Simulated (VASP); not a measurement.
# ScIn (P-6m2) in VASP: a series of runs

The runs below take ScIn through single point, relaxation of cell and atoms, with PBE.

Everything below comes from runs of VASP 6.6.1. Logs are shortened: lines on timing, memory, paths and dates and some standing lists are left out, and cuts for length are marked.

## 1. The cell of the first run

Symmetry: P-6m2, No. 187, hexagonal system. Conventional cell: a = 3.372 Å, b = 3.372 Å, c = 4.920 Å, α = 90.00°, β = 90.00°, γ = 120.00°. Sc (site symmetry -6m2) has 6 In at 3.14 Å and 6 Sc at 3.37 Å within 4.1 Å. Within 4.1 Å of In (site symmetry -6m2) lie 6 Sc at 3.14 Å and 6 In at 3.37 Å.

The cell was generated, and may not be a known phase.

## 2. Single point, PBE

Input file INCAR:

```
  PREC = Accurate
  ENCUT = 500
  EDIFF = 1E-6
  ISMEAR = 0
  SIGMA = 0.1
  LREAL = F
  LASPH = T
  NELM = 120
  ALGO = Normal
  ISIF = 2
  LWAVE = F
  LCHARG = F
  GGA = PE
  NBANDS = 19
  GGA_COMPAT = F
```

Input file KPOINTS:

```
regular mesh
0
Gamma
  6 6 4
```

Input file POSCAR:

```
ScIn
1.0
    3.3721533533      0.0000000030      0.0000000000
   -1.6860766793      2.9203704679      0.0000000000
    0.0000000000      0.0000000000      4.9204626258
Sc In
1 1
Direct
    0.6666666667      0.3333333333      0.5000000000
    0.0000000000      0.0000000000      0.0000000000
```

Potentials or basis: VASP PAW PBE potentials, release 64 (Sc_sv, In_d).

Run with:

```console
cat potpaw_PBE.64/Sc_sv/POTCAR potpaw_PBE.64/In_d/POTCAR > POTCAR
mpirun -np 1 vasp_std > vasp.out
```

OUTCAR:

```text
PREC = Accurate
   ENCUT = 500
   EDIFF = 1E-6
   ISMEAR = 0
   LREAL = F
   LASPH = T
   NELM = 120
   ISIF = 2
   GGA = PE

 ion  position               nearest neighbor table
   1  0.667  0.333  0.500-   2 3.14   2 3.14   2 3.14   2 3.14   2 3.14   2 3.14
   2  0.000  0.000  0.000-   1 3.14   1 3.14   1 3.14   1 3.14   1 3.14   1 3.14

  LATTYP: Found a hexagonal cell.
 ALAT       =     3.3721533533
 C/A-ratio  =     1.4591455697

  Lattice vectors:

 A1 = (   3.3721533533,   0.0000000030,   0.0000000000)
 A2 = (  -1.6860766793,   2.9203704679,   0.0000000000)
 A3 = (   0.0000000000,   0.0000000000,   4.9204626258)

Analysis of symmetry for initial positions (statically):
=====================================================================
 Subroutine PRICEL returns:
 Original cell was already a primitive cell.

 Routine SETGRP: Setting up the symmetry group for a
 hexagonal supercell.

 Subroutine GETGRP returns: Found 12 space group operations
 (whereof 12 operations were pure point group operations)
 out of a pool of 24 trial point group operations.

The static configuration has the point symmetry D_3h.

Analysis of symmetry for dynamics (positions and initial velocities):
=====================================================================
 Subroutine PRICEL returns:
 Original cell was already a primitive cell.

 Routine SETGRP: Setting up the symmetry group for a
 hexagonal supercell.

 Subroutine GETGRP returns: Found 12 space group operations
 (whereof 12 operations were pure point group operations)
 out of a pool of 24 trial point group operations.

The dynamic configuration has the point symmetry D_3h.

 Subroutine INISYM returns: Found 12 space group operations
 (whereof 12 operations are pure point group operations),
 and found     1 'primitive' translations

----------------------------------------------------------------------------------------

                                     Primitive cell

  volume of cell :      48.4564

  direct lattice vectors                    reciprocal lattice vectors
     3.372153353  0.000000003  0.000000000     0.296546418  0.171211155  0.000000000
    -1.686076679  2.920370468  0.000000000    -0.000000000  0.342422309  0.000000000
     0.000000000  0.000000000  4.920462626     0.000000000  0.000000000  0.203232923

  length of vectors
     3.372153353  3.372153353  4.920462626     0.342422309  0.342422309  0.203232923

  position of ions in fractional coordinates (direct lattice)
     0.666666667  0.333333333  0.500000000
[... 73 lines left out ...]
   NELM   =    120;   NELMIN=  2; NELMDL= -5     # of ELM steps
   EDIFF  = 0.1E-05   stopping-criterion for ELM
   LREAL  =      F    real-space projection
   EDIFFG = 0.1E-04   stopping-criterion for IOM
   NSW    =      0    number of steps for IOM
   IBRION =     -1    ionic relax: 0-MD 1-quasi-New 2-CG
   NFREE  =      0    steps in history (QN), initial steepest desc. (CG)
   ISIF   =      2    stress and relaxation
   ISYM   =      2    0-nonsym 1-usesym 2-fastsym
   POTIM  = 0.5000    time-step for ionic-motion
   TEBEG  =    0.0;   TEEND  =   0.0 temperature during run
   PSTRESS=    0.0 pullay stress
   NELECT =      24.0000    total number of electrons
   NUPDOWN=      -1.0000    fix difference up-down
   EMIN   =  10.00;   EMAX   =-10.00  energy-range for DOS
   EFERMI =   0.00;   METHOD = LEGACY
   ISMEAR =     0;   SIGMA  =   0.10  broadening in eV -4-tet -1-fermi 0-gaus
   EFERMI_NEDOS =   21; number of points for ismear=-14 and -15
   IALGO  =     38    algorithm
   IMIX   =      4    mixing-type and parameters
     AMIX     =   0.40;   BMIX     =  1.00
     AMIX_MAG =   1.60;   BMIX_MAG =  1.00
  volume/ion in A,a.u.               =      24.23       163.50
  Fermi-wavevector in a.u.,A,eV,Ry     =   1.295274  2.447712 22.826952  1.677734
  Thomas-Fermi vector in A             =   2.426804
   LORBIT       =      0    0 simple, 1 ext, 2 COOP (PROOUT), +10 PAW based schemes
   GGA     = PE    functional components
   LHFCALC =     F    Hartree Fock is set to
   AEXX    =    0.0000 exact exchange contribution
   IVDW    =     0    specifies the selected vdW correction
   LEPSILON=     F    determine dielectric tensor
   LRPA    =     F    only Hartree local field effects (RPA)
 non-spin polarized calculation
 Gauss-broadening in eV      SIGMA  =   0.10
  energy-cutoff  :      500.00
  volume of cell :       48.46
 maximum number of plane-waves:      1248
 NGX is ok and might be reduce to    28
   NGX = 13   NGY = 13   NGZ = 17

 number of electron      23.9999989 magnetization

 Free energy of the ion-electron system (eV)
  ---------------------------------------------------
  ext. energy  EPLUGINS =         0.00000000
  ---------------------------------------------------
  free energy    TOTEN  =        -9.35391843 eV

  energy without entropy =       -9.33386127  energy(sigma->0) =       -9.34388985

 E-fermi :   6.0034     XC(G=0): -10.2767

 val. band max:        5.9555444005   @ k =   0.3333   0.1667   0.0000
 cond. band min:       6.0318249524   @ k =   0.5000  -0.0000   0.5000
 fundamental gap:      0.0762805520
 Fermi energy:         6.0034157917

 k-point     1 :       0.0000    0.0000    0.0000
  band No.  band energies     occupation
      1     -43.8100      2.00000
      2     -22.4417      2.00000
      3     -22.3190      2.00000
      4     -22.3190      2.00000
      5      -8.1856      2.00000
      6      -8.1856      2.00000
[... 439 lines left out ...]
      6      -8.1021      2.00000
[... 11 lines left out ...]
     18      10.3696      0.00000
     19      11.0716      0.00000

------------------------ aborting loop because EDIFF is reached ----------------------------------------

  FORCE on cell =-STRESS in cart. coord.  units (eV):
  Direction    XX          YY          ZZ          XY          YZ          ZX
  --------------------------------------------------------------------------------------
  -------------------------------------------------------------------------------------
  Total        0.0486170      0.0486170     -0.1092509     -0.0000000      0.0000000      0.0000000
  in kB        1.6074871      1.6074871     -3.6123037     -0.0000000      0.0000000      0.0000000
  external PRESSURE =      -0.1324431 kB  Pullay stress =       0.0000000 kB

 VOLUME and BASIS-vectors are now :
 -----------------------------------------------------------------------------
  energy-cutoff  :      500.00
  volume of cell :       48.46
      direct lattice vectors                 reciprocal lattice vectors
     3.372153353  0.000000003  0.000000000     0.296546418  0.171211155  0.000000000
    -1.686076679  2.920370468  0.000000000    -0.000000000  0.342422309  0.000000000
     0.000000000  0.000000000  4.920462626     0.000000000  0.000000000  0.203232923

 POSITION                                       TOTAL-FORCE (eV/Angst)
 -----------------------------------------------------------------------------------
      1.68608      0.97346      2.46023         0.000000     -0.000000      0.000000
      0.00000      0.00000      0.00000        -0.000000      0.000000      0.000000
 -----------------------------------------------------------------------------------
    total drift:                               -0.000000      0.000000      0.000000

  FREE ENERGIE OF THE ION-ELECTRON SYSTEM (eV)
  ---------------------------------------------------
  free  energy   TOTEN  =        -9.3539184287 eV

  energy  without entropy=       -9.3338612718  energy(sigma->0) =       -9.34388985
```

OSZICAR:

```text
N       E                     dE             d eps       ncg     rms          rms(c)
DAV:   1     0.256757734742E+03    0.25676E+03   -0.11887E+04   822   0.150E+03
DAV:   2     0.468644712387E+01   -0.25207E+03   -0.24898E+03   814   0.439E+02
DAV:   3    -0.992836178651E+01   -0.14615E+02   -0.14441E+02   997   0.131E+02
DAV:   4    -0.103937713765E+02   -0.46541E+00   -0.46398E+00  1183   0.223E+01
DAV:   5    -0.104051474740E+02   -0.11376E-01   -0.11375E-01  1105   0.321E+00    0.642E+00
DAV:   6    -0.943816878466E+01    0.96698E+00   -0.31110E+00  1053   0.153E+01    0.210E+00
DAV:   7    -0.936987735744E+01    0.68291E-01   -0.14949E-01  1065   0.410E+00    0.100E+00
DAV:   8    -0.935499746671E+01    0.14880E-01   -0.27188E-02  1121   0.166E+00    0.379E-01
DAV:   9    -0.935396994113E+01    0.10275E-02   -0.46980E-03  1184   0.860E-01    0.882E-02
DAV:  10    -0.935393903857E+01    0.30903E-04   -0.69383E-04  1068   0.273E-01    0.421E-02
DAV:  11    -0.935392626728E+01    0.12771E-04   -0.19758E-04  1082   0.126E-01    0.181E-02
DAV:  12    -0.935391919067E+01    0.70766E-05   -0.59711E-05  1065   0.701E-02    0.529E-03
DAV:  13    -0.935391842872E+01    0.76194E-06   -0.31916E-06   856   0.171E-02
   1 F= -.93539184E+01 E0= -.93438899E+01  d E =-.200572E-01
```

stdout:

```text
POSCAR found type information on POSCAR ScIn
 POSCAR found :  2 types and       2 ions
 scaLAPACK will be used
 LDA part: xc-table for (Slater+PW92), standard interpolation
 POSCAR, INCAR and KPOINTS ok, starting setup
 FFT: planning ... GRIDC
 FFT: planning ... GRID_SOFT
 FFT: planning ... GRID
 WAVECAR not read
 entering main loop
```

Run time: 28 s. Hardware: 1 thread of AMD EPYC (Zen 3), shared host; peak memory 0.15 GiB.

What came out:

- Free energy: -9.3539 eV
- Pressure: 0.0 GPa
- Band gap on the k mesh: zero (bands 12 and 13 overlap by 1.32 eV)

Stress tensor (GPa, compression positive):
```
 0.16  0.00  0.00
 0.00  0.16  0.00
 0.00  0.00 -0.36
```

Levels at points of the mesh, in eV from the Fermi level:
```csv
k point,band 9,band 10,band 11,band 12,band 13,band 14,band 15,band 16
"(0.00, 0.00, 0.00)",-13.99,-8.22,-1.38,-1.15,1.34,1.34,2.48,2.48
"(0.50, 0.00, 0.00)",-13.92,-4.05,-3.04,-0.80,-0.14,2.12,3.31,3.70
"(0.00, 0.00, 0.50)",-13.99,-7.41,-4.57,0.52,1.45,1.45,2.37,2.37
"(0.50, 0.00, 0.50)",-13.92,-3.92,-2.27,-1.39,0.03,1.50,1.62,3.04
```

Caveat: spin-orbit coupling is left out, which moves the levels of the heavy elements.

## 3. Relaxation of cell and atoms, PBE

This run uses another cell than the first one, of 21.17 Å³/atom.

Input file INCAR:

```
SYSTEM = ScIn
PREC = Accurate ; ENCUT = 500
EDIFF = 1E-7 ; ISMEAR = 0
SIGMA = 0.1 ; LREAL = .False.
LASPH = .True. ; NELM = 120
ALGO = Normal ; ISIF = 3
LWAVE = .False. ; LCHARG = .False.
GGA = PE ; IBRION = 2
NSW = 90 ; EDIFFG = -0.04
GGA_COMPAT = .False. ; NELMIN = 4
```

Input file KPOINTS:

```
Automatic mesh
0
Gamma
  6 6 4
  0 0 0
```

Input file POSCAR:

```
ScIn
1.0
    3.1949133100      0.0000000000      0.0000000000
   -1.5974566600      2.7668760900      0.0000000000
    0.0000000000      0.0000000000      4.7901770100
Sc In
1 1
Direct
    0.6666666700      0.3333333300      0.5000000000
    0.0000000000      0.0000000000      0.0000000000
```

Potentials or basis: VASP PAW PBE potentials, release 64 (Sc_sv, In_d).

Run with:

```console
cat potpaw_PBE.64/Sc_sv/POTCAR potpaw_PBE.64/In_d/POTCAR > POTCAR
mpirun -np 1 vasp_std > vasp.out
```

Run time: 65 s. Hardware: 1 thread of AMD EPYC (Zen 3), shared host; peak memory 0.13 GiB.

The run converged. Its results:

```
Free energy                           : -9.3517 eV
Relaxed volume                        : 24.31 Å³/atom
Relaxed cell                          : a = 3.382 Å, b = 3.382 Å, c = 4.909 Å, α = 90.00°, β = 90.00°, γ = 120.00°
Space group after relaxing (to 0.1 Å) : P-6m2 (No. 187)
Energy gained by relaxing             : 91.9 meV/atom
Ionic steps                           : 6
Pressure after relaxing               : -0.2 GPa
Band gap on the k mesh                : zero (bands 12 and 13 overlap by 1.34 eV)
```

Stress tensor (GPa, compression positive):
```
-0.12  0.00  0.00
 0.00 -0.12  0.00
 0.00  0.00 -0.20
```

Step by step:
| step | energy change (eV) | largest force (eV/Å) | pressure (GPa) | volume (Å³) |
| --- | --- | --- | --- | --- |
| 1 | 0.0000 | 0.0000 | 10.46 | 42.34 |
| 2 | -0.1463 | 0.0000 | -3.20 | 51.39 |
| 3 | -0.1770 | 0.0000 | -0.04 | 48.38 |
| 4 | -0.1769 | 0.0000 | -0.19 | 48.51 |
| 5 | -0.1828 | 0.0000 | -0.17 | 48.58 |
| 6 | -0.1837 | 0.0000 | -0.15 | 48.62 |

Final structure:
```
Sc In
1.0
     3.38167    0.00000    0.00000
    -1.69084    2.92861    0.00000
     0.00000    0.00000    4.90907
Sc In
1 1
Direct
  0.66667 0.33333 0.50000
  0.00000 0.00000 0.00000
```

Levels at points of the mesh, in eV from the Fermi level:
```csv
k point,band 8,band 9,band 10,band 11,band 12,band 13,band 14,band 15,band 16
"(0.00, 0.00, 0.00)",-13.99,-13.99,-8.20,-1.35,-1.11,1.33,1.33,2.46,2.46
"(0.50, 0.00, 0.00)",-13.95,-13.92,-4.06,-3.04,-0.79,-0.13,2.11,3.28,3.68
"(0.00, 0.00, 0.50)",-13.99,-13.99,-7.38,-4.56,0.54,1.44,1.44,2.35,2.35
"(0.50, 0.00, 0.50)",-13.94,-13.92,-3.93,-2.26,-1.39,0.03,1.48,1.63,3.05
```

Caveat: the k points lie up to 0.36 Å⁻¹ apart in the final cell, too coarse for converged energies and pressures of a metal; spin-orbit coupling is left out, which moves the levels of the heavy elements.

The gap in the log of VASP goes by the Fermi energy; the results here count the filled bands.